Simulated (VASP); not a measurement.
# Mesh, vacuum, cutoff and functional for a single sheet of PtSe2

How far does the level below the vacuum of a single sheet of PtSe2 depend on the numerical settings, and how far on the functional?

Calculated with VASP 6.6.1; PBE; plane waves and PAW (Se, Pt), in the first sound run; inputs show where later runs differ.

Most raw output is cut from this account.

## (1) The starting structure

The cell holds 3 atoms: 2 Se and 1 Pt. Cell: a = 3.724 Å, b = 3.724 Å, c = 17.531 Å, α = 90.0°, β = 90.0°, γ = 120.0°. It derives from PtSe2 (Sudovikovite). 1 sheet cut from a layered arrangement of the crystal. Vacuum lies along c.

Structure file:

```cif
data_structure
_symmetry_space_group_name_H-M 'P 1'
_symmetry_Int_Tables_number 1
_cell_length_a 3.7240
_cell_length_b 3.7240
_cell_length_c 17.5310
_cell_angle_alpha 90.000
_cell_angle_beta 90.000
_cell_angle_gamma 120.000
_cell_volume 210.55
loop_
_atom_site_label
_atom_site_type_symbol
_atom_site_fract_x
_atom_site_fract_y
_atom_site_fract_z
_atom_site_occupancy
Se1 Se 0.33333 0.66667 0.57219 1
Se2 Se 0.66667 0.33333 0.42781 1
Pt3 Pt 0.00000 0.00000 0.50000 1
```

## (2) The base run

The base run sets the number that all others are held against.

Input file INCAR:

```
SYSTEM = PtSe2
PREC = Normal
ENCUT = 350
EDIFF = 1E-06
NELM = 120
ISMEAR = 0
SIGMA = 0.05
LREAL = .FALSE.
ALGO = Normal
GGA = PE
NBANDS = 17
LASPH = .TRUE.
LORBIT = 11
LWAVE = .FALSE.
LCHARG = .FALSE.
KPAR = 4
IDIPOL = 3
LDIPOL = .TRUE.
DIPOL = 0.5 0.5 0.5
LVHAR = .TRUE.
LVACPOTAV = .TRUE.
NEDOS = 1500
```

Input file POSCAR:

```
PtSe2
1.0
    3.7240000000      0.0000000000      0.0000000000
   -1.8620000000      3.2250786040      0.0000000000
    0.0000000000      0.0000000000     17.5310000000
Se Pt
2 1
Direct
    0.3333333330      0.6666666670      0.5721864130
    0.6666666670      0.3333333330      0.4278135870
    0.0000000000      0.0000000000      0.5000000000
```

Input file KPOINTS:

```
Automatic mesh
0
Gamma
9 9 1
0 0 0
```

PAW data sets: Se and Pt (PBE family, release 64).

Command:

```
mpirun -np 4 vasp_std
```

Run time: 7.2 s. Hardware: 4 MPI ranks of Intel Xeon Platinum 8488C (Sapphire Rapids), shared host; peak memory 0.67 GiB; 23 s of CPU time.

The gap is read on the k-mesh alone, so it is an upper bound where the band edges lie off the mesh.

Numbers from this step:

| Quantity | Value |
| --- | --- |
| electronic cycles | 23 |
| electrons | 22 |
| free energy (TOTEN) | -14.26 eV |
| Fermi energy | -2.320 eV |
| metallic | no |
| dipole moment | 0, 0, 0 e·Å |
| vacuum levels | 3.222, 3.222 eV |
| ionisation potentials of the upper and lower face | 5.757, 5.757 eV |
| electron affinities of the upper and lower face | 4.297, 4.297 eV |
| highest filled level below the vacuum | 5.757 eV |
| gap on the k-mesh | 1.460 eV |
| least direct gap on the k-mesh | 1.481 eV |

Zero at the Fermi level. Planar average of the electrostatic potential against height:

height (Å), planar average of the electrostatic potential (eV) and a bar from the least value:
```
      0.0        5.5 ##############################
      0.5        5.5 ##############################
      1.0        5.5 ##############################
      1.5        5.5 ##############################
      2.0        5.5 ##############################
      2.5        5.5 ##############################
      3.0        5.5 ##############################
      3.5        5.5 ##############################
      4.0        5.5 ##############################
      4.5        5.5 ##############################
      5.0        5.5 ##############################
      5.5        5.4 ##############################
      6.0        5.0 #############################
      6.5        3.3 ##########################
      7.0       -3.8 #############
      7.5       -7.4 ######
      8.0       -9.2 ###
      8.5      -10.6 
      9.0      -10.8 
      9.5       -9.2 ###
     10.0       -7.5 ######
     10.5       -4.2 ############
     11.0        3.1 #########################
     11.5        4.9 #############################
     12.0        5.4 ##############################
     12.5        5.5 ##############################
     13.0        5.5 ##############################
     13.5        5.5 ##############################
     14.0        5.5 ##############################
     14.5        5.5 ##############################
     15.0        5.5 ##############################
     15.5        5.5 ##############################
     16.0        5.5 ##############################
     16.5        5.5 ##############################
     17.0        5.5 ##############################
```

Density of states in the PAW spheres, an atom over height of the layer and energy from the Fermi level.

Ten even steps from '0' (0.00 states/eV) to '9' (2.86 states/eV), each cell a mean:
```
000
000
333
131
131
141
020
191
070
030
171
181
020
141
292
171
020
010
000
000
000
000
```
Columns: height of the layer (Å) from 7.5 to 10; rows upwards: energy from the Fermi level (eV) from -7.9 to 0.5.

Force by atom:

| atom | x (eV/Å) | y (eV/Å) | z (eV/Å) | size |
| --- | --- | --- | --- | --- |
| Se1 | 0.000 | 0.000 | 0.670 | 0.670 |
| Se2 | 0.000 | 0.000 | -0.670 | 0.670 |
| Pt3 | 0.000 | 0.000 | 0.000 | 0.000 |

The highest filled level lies 5.76 eV below the vacuum at the upper face.

The map of layer states is cut here 0.5 eV above the Fermi level, so it leaves out the states above that.

## (3) Another mesh, mesh points along a 3, k-mesh 3×3×1

The mesh decides how well the Fermi level or the band edge is found.

Changes to INCAR since step 2:

```diff
@@ -15,3 +15,3 @@
 LCHARG = .FALSE.
-KPAR = 4
+NCORE = 4
 IDIPOL = 3
@@ -21,2 +21 @@
 LVACPOTAV = .TRUE.
-NEDOS = 1500
```

POSCAR is that of step 2.

Input file KPOINTS:

```
Automatic mesh
0
Gamma
3 3 1
0 0 0
```

Command:

```
mpirun -np 4 vasp_std
```

Elapsed: 4.2 s, on 4 MPI ranks; peak memory 0.43 GiB.

A gap read on the k-mesh alone can miss the band edges.

Numbers from this step:

| Property | Result |
| --- | --- |
| electronic cycles | 24 |
| free energy (TOTEN) | -14.36 eV |
| Fermi energy | -2.184 eV |
| vacuum levels | 3.175, 3.175 eV |
| ionisation potentials of the upper and lower face | 5.620, 5.620 eV |
| electron affinities of the upper and lower face | 3.750, 3.750 eV |
| highest filled level below the vacuum | 5.620 eV |
| gap on the k-mesh | 1.870 eV |
| least direct gap on the k-mesh | 2.346 eV |

Force by atom:

| atom | x (eV/Å) | y (eV/Å) | z (eV/Å) | size |
| --- | --- | --- | --- | --- |
| Se1 | 0.000 | 0.000 | 0.581 | 0.581 |
| Se2 | 0.000 | 0.000 | -0.581 | 0.581 |
| Pt3 | 0.000 | 0.000 | 0.000 | 0.000 |

Against the base run its depth below the vacuum changes by -0.14 eV and the energy by -34.8 meV an atom.

## (4) Another mesh, mesh points along a 6, k-mesh 6×6×1

Changes to INCAR since step 3:

```diff
@@ -15,3 +15,3 @@
 LCHARG = .FALSE.
-NCORE = 4
+KPAR = 4
 IDIPOL = 3
```

POSCAR is that of step 3.

Input file KPOINTS:

```
Automatic mesh
0
Gamma
6 6 1
0 0 0
```

Command:

```
mpirun -np 4 vasp_std
```

Run time: 5.8 s. Hardware: 4 MPI ranks; peak memory 0.62 GiB.

Against the base run its depth below the vacuum changes by -0.05 eV and the energy by -0.2 meV an atom.

## (5) Another mesh, mesh points along a 12, k-mesh 12×12×1

INCAR is that of step 4.

POSCAR is that of step 4.

Input file KPOINTS:

```
Automatic mesh
0
Gamma
12 12 1
0 0 0
```

Command:

```
mpirun -np 4 vasp_std
```

Wall time 8.6 s (4 MPI ranks); peak memory 0.71 GiB; 30 s of CPU time.

Against the base run its depth below the vacuum changes by -0.06 eV and the energy by -0.2 meV an atom.

## (6) Side by side

Times are for 4 MPI ranks of Intel Xeon Platinum 8488C (Sapphire Rapids), shared host. The series side by side:

| no. | mesh points along a | highest filled level below the vacuum (eV) | energy at zero smearing (eV) | time | memory (GiB) |
| --- | --- | --- | --- | --- | --- |
| 1 | 3 | 5.620 | -14.36 | 4.2 s | 0.43 |
| 2 | 6 | 5.704 | -14.26 | 5.8 s | 0.62 |
| 3 | 12 | 5.698 | -14.26 | 8.6 s | 0.71 |

## (7) Another vacuum, vacuum width 5

Too little vacuum lets the faces of neighbouring images overlap, and too much only costs plane waves.

INCAR is that of step 5.

Input file POSCAR:

```
PtSe2
1.0
    3.7240000000      0.0000000000      0.0000000000
   -1.8620000000      3.2250786040      0.0000000000
    0.0000000000      0.0000000000      7.5310000126
Se Pt
2 1
Direct
    0.3333333330      0.6666666670      0.6680387736
    0.6666666670      0.3333333330      0.3319612264
    0.0000000000      0.0000000000      0.5000000000
```

Input file KPOINTS:

```
Automatic mesh
0
Gamma
9 9 1
0 0 0
```

Command:

```
mpirun -np 4 vasp_std
```

It took 3.2 s on 4 MPI ranks; peak memory 0.53 GiB; 7.9 s of CPU time.

This step gave:

```
electronic cycles              : 13
free energy (TOTEN)            : -14.25 eV
Fermi energy                   : 2.172 eV
gap on the k-mesh              : 1.370 eV
least direct gap on the k-mesh : 1.442 eV
```

Force by atom:

| atom | x (eV/Å) | y (eV/Å) | z (eV/Å) | size |
| --- | --- | --- | --- | --- |
| Se1 | 0.000 | 0.000 | 0.685 | 0.685 |
| Se2 | 0.000 | 0.000 | -0.685 | 0.685 |
| Pt3 | 0.000 | 0.000 | 0.000 | 0.000 |

The program found no flat vacuum in this gap and printed no vacuum level, so no level below the vacuum can be given.

## (8) Another vacuum, vacuum width 8

INCAR is that of step 7.

Input file POSCAR:

```
PtSe2
1.0
    3.7240000000      0.0000000000      0.0000000000
   -1.8620000000      3.2250786040      0.0000000000
    0.0000000000      0.0000000000     10.5310000126
Se Pt
2 1
Direct
    0.3333333330      0.6666666670      0.6201690252
    0.6666666670      0.3333333330      0.3798309748
    0.0000000000      0.0000000000      0.5000000000
```

KPOINTS is that of step 7.

Command:

```
mpirun -np 4 vasp_std
```

The job ended after 4 s (4 MPI ranks; peak memory 0.55 GiB).

Against the base run its depth below the vacuum changes by -0.04 eV and the energy by +0.7 meV an atom.

## (9) Another vacuum, vacuum width 24

INCAR is that of step 8.

Input file POSCAR:

```
PtSe2
1.0
    3.7240000000      0.0000000000      0.0000000000
   -1.8620000000      3.2250786040      0.0000000000
    0.0000000000      0.0000000000     26.5310000126
Se Pt
2 1
Direct
    0.3333333330      0.6666666670      0.5476989185
    0.6666666670      0.3333333330      0.4523010815
    0.0000000000      0.0000000000      0.5000000000
```

KPOINTS is that of step 8.

Command:

```
mpirun -np 4 vasp_std
```

Elapsed: 11 s, on 4 MPI ranks; peak memory 0.83 GiB.

Against the base run its depth below the vacuum changes by +0.00 eV and the energy by -0.2 meV an atom.

## (10) The series together

Times are for 4 MPI ranks of Intel Xeon Platinum 8488C (Sapphire Rapids), shared host. The series side by side:

| no. | vacuum width | electronic cycles | free energy (TOTEN) (eV) | pressure (GPa) | VBM (eV) | CBM (eV) | time | memory (GiB) |
| --- | --- | --- | --- | --- | --- | --- | --- | --- |
| 1 | 5 | 13 | -14.25 | 3.146 | 1.884 | 3.254 | 3.2 s | 0.53 |
| 2 | 8 | 15 | -14.25 | 2.212 | -0.386 | 1.071 | 4 s | 0.55 |
| 3 | 24 | 26 | -14.26 | 0.8754 | -3.628 | -2.168 | 11 s | 0.83 |

## (11) A lower cutoff, ENCUT 210

A lower cutoff is cheaper, and the test is whether a potential difference survives it better than the total energy.

Changes to INCAR since step 9:

```diff
@@ -2,3 +2,3 @@
 PREC = Normal
-ENCUT = 350
+ENCUT = 210
 EDIFF = 1E-06
```

Input file POSCAR:

```
PtSe2
1.0
    3.7240000000      0.0000000000      0.0000000000
   -1.8620000000      3.2250786040      0.0000000000
    0.0000000000      0.0000000000     17.5310000000
Se Pt
2 1
Direct
    0.3333333330      0.6666666670      0.5721864130
    0.6666666670      0.3333333330      0.4278135870
    0.0000000000      0.0000000000      0.5000000000
```

KPOINTS is that of step 9.

Command:

```
mpirun -np 4 vasp_std
```

Elapsed: 4.2 s, on 4 MPI ranks; peak memory 0.5 GiB.

This step gave:

```
electronic cycles                                 : 19
free energy (TOTEN)                               : -14.22 eV
Fermi energy                                      : -2.260 eV
ionisation potentials of the upper and lower face : 5.759, 5.760 eV
electron affinities of the upper and lower face   : 4.306, 4.307 eV
highest filled level below the vacuum             : 5.759 eV
gap on the k-mesh                                 : 1.453 eV
least direct gap on the k-mesh                    : 1.473 eV
```

Against the base run its depth below the vacuum changes by +0.00 eV and the energy by +11.3 meV an atom. The program printed no vacuum level, so the number is read from the planar average a third of the way across the gap.

## (12) A lower cutoff, ENCUT 280

Changes to INCAR since step 11:

```diff
@@ -2,3 +2,3 @@
 PREC = Normal
-ENCUT = 210
+ENCUT = 280
 EDIFF = 1E-06
```

POSCAR is that of step 11.

KPOINTS is that of step 11.

Command:

```
mpirun -np 4 vasp_std
```

Run time: 4.8 s. Hardware: 4 MPI ranks; peak memory 0.58 GiB; 14 s of CPU time.

Numbers from this step:

| Quantity | Value |
| --- | --- |
| free energy (TOTEN) | -14.27 eV |
| Fermi energy | -2.242 eV |
| vacuum levels | 3.213, 3.213 eV |
| ionisation potentials of the upper and lower face | 5.749, 5.749 eV |
| electron affinities of the upper and lower face | 4.287, 4.287 eV |
| highest filled level below the vacuum | 5.749 eV |
| gap on the k-mesh | 1.462 eV |
| least direct gap on the k-mesh | 1.483 eV |

Against the base run its depth below the vacuum changes by -0.01 eV and the energy by -3.5 meV an atom.

## (13) Another smearing width, SIGMA 0.02

The width trades sharpness at the Fermi level against the mesh needed.

Changes to INCAR since step 12:

```diff
@@ -2,3 +2,3 @@
 PREC = Normal
-ENCUT = 280
+ENCUT = 350
 EDIFF = 1E-06
@@ -6,3 +6,3 @@
 ISMEAR = 0
-SIGMA = 0.05
+SIGMA = 0.02
 LREAL = .FALSE.
```

POSCAR is that of step 12.

KPOINTS is that of step 12.

Command:

```
mpirun -np 4 vasp_std
```

Run time: 7 s. Hardware: 4 MPI ranks; peak memory 0.66 GiB.

This step gave:

- electronic cycles: 23
- free energy (TOTEN): -14.26 eV
- Fermi energy: -2.404 eV
- vacuum levels: 3.222, 3.222 eV
- ionisation potentials of the upper and lower face: 5.757, 5.757 eV
- electron affinities of the upper and lower face: 4.297, 4.297 eV
- highest filled level below the vacuum: 5.757 eV
- gap on the k-mesh: 1.460 eV
- least direct gap on the k-mesh: 1.481 eV

Against the base run its depth below the vacuum changes by +0.00 eV and the energy by +0.0 meV an atom.

## (14) Another smearing width, SIGMA 0.4

Changes to INCAR since step 13:

```diff
@@ -6,3 +6,3 @@
 ISMEAR = 0
-SIGMA = 0.02
+SIGMA = 0.4
 LREAL = .FALSE.
```

POSCAR is that of step 13.

KPOINTS is that of step 13.

Command:

```
mpirun -np 4 vasp_std
```

Elapsed: 7 s, on 4 MPI ranks; peak memory 0.67 GiB; 23 s of CPU time.

This step gave:

```yaml
energy_at_zero_smearing: -14.25 eV
fermi_energy: -1.736 eV
```

Against the base run its depth below the vacuum changes by +0.00 eV and the energy by +0.4 meV an atom.

## (15) Another level, functional LDA, disp none

This step: LDA; plane waves and PAW (Se, Pt) (VASP 6.6.1).

Beside the numerical settings stands the choice of exchange and correlation.

Changes to INCAR since step 14:

```diff
@@ -6,6 +6,6 @@
 ISMEAR = 0
-SIGMA = 0.4
+SIGMA = 0.05
 LREAL = .FALSE.
 ALGO = Normal
-GGA = PE
+GGA = CA
 NBANDS = 17
```

POSCAR is that of step 14.

KPOINTS is that of step 14.

Command:

```
mpirun -np 4 vasp_std
```

It took 5.2 s on 4 MPI ranks; peak memory 0.61 GiB; 15 s of CPU time.

The PAW data sets were made with PBE, though LDA sets exist; this is a small mismatch.

This step gave:

```
electronic cycles                                 : 22
free energy (TOTEN)                               : -16.85 eV
Fermi energy                                      : -2.542 eV
vacuum levels                                     : 3.219, 3.219 eV
ionisation potentials of the upper and lower face : 6.006, 6.006 eV
electron affinities of the upper and lower face   : 4.609, 4.609 eV
highest filled level below the vacuum             : 6.006 eV
gap on the k-mesh                                 : 1.397 eV
least direct gap on the k-mesh                    : 1.412 eV
```

Against the base run its depth below the vacuum changes by +0.25 eV.

## (16) Another level, functional PBEsol, disp none

This step: PBEsol; plane waves and PAW (Se, Pt) (VASP 6.6.1).

Changes to INCAR since step 15:

```diff
@@ -9,3 +9,3 @@
 ALGO = Normal
-GGA = CA
+GGA = PS
 NBANDS = 17
```

POSCAR is that of step 15.

KPOINTS is that of step 15.

Command:

```
mpirun -np 4 vasp_std
```

The job ended after 6.4 s (4 MPI ranks; peak memory 0.66 GiB).

The PAW data sets were made with PBE, which is usual practice but a small mismatch for other functionals.

Against the base run its depth below the vacuum changes by +0.03 eV.

## (17) Another level, functional RPBE, disp none

This step: RPBE; plane waves and PAW (Se, Pt) (VASP 6.6.1).

Changes to INCAR since step 16:

```diff
@@ -9,3 +9,3 @@
 ALGO = Normal
-GGA = PS
+GGA = RP
 NBANDS = 17
```

POSCAR is that of step 16.

KPOINTS is that of step 16.

Command:

```
mpirun -np 4 vasp_std
```

Wall time 6 s (4 MPI ranks); peak memory 0.67 GiB; 19 s of CPU time.

Against the base run its depth below the vacuum changes by -0.09 eV.

(Part 1 of 2 ends here.)

[Lines on the potential files, build, host, timing and source positions are cut from VASP's logs without a mark.]

[Logs are printed without paths, hosts, clocks, repeated set-up lines and the standing remarks that a program may print on its own settings, such as how far it seeks lower states.]

[Hosts, paths, dates, database ids (printed as entryN), source tags and the programs' standing remarks are cut or masked in the printed files.]

[Runs that stopped without an error message from VASP are left out.]

[In band tables of VASP the shares of atoms and orbitals are scaled to a sum of 1 inside the atoms' spheres.]
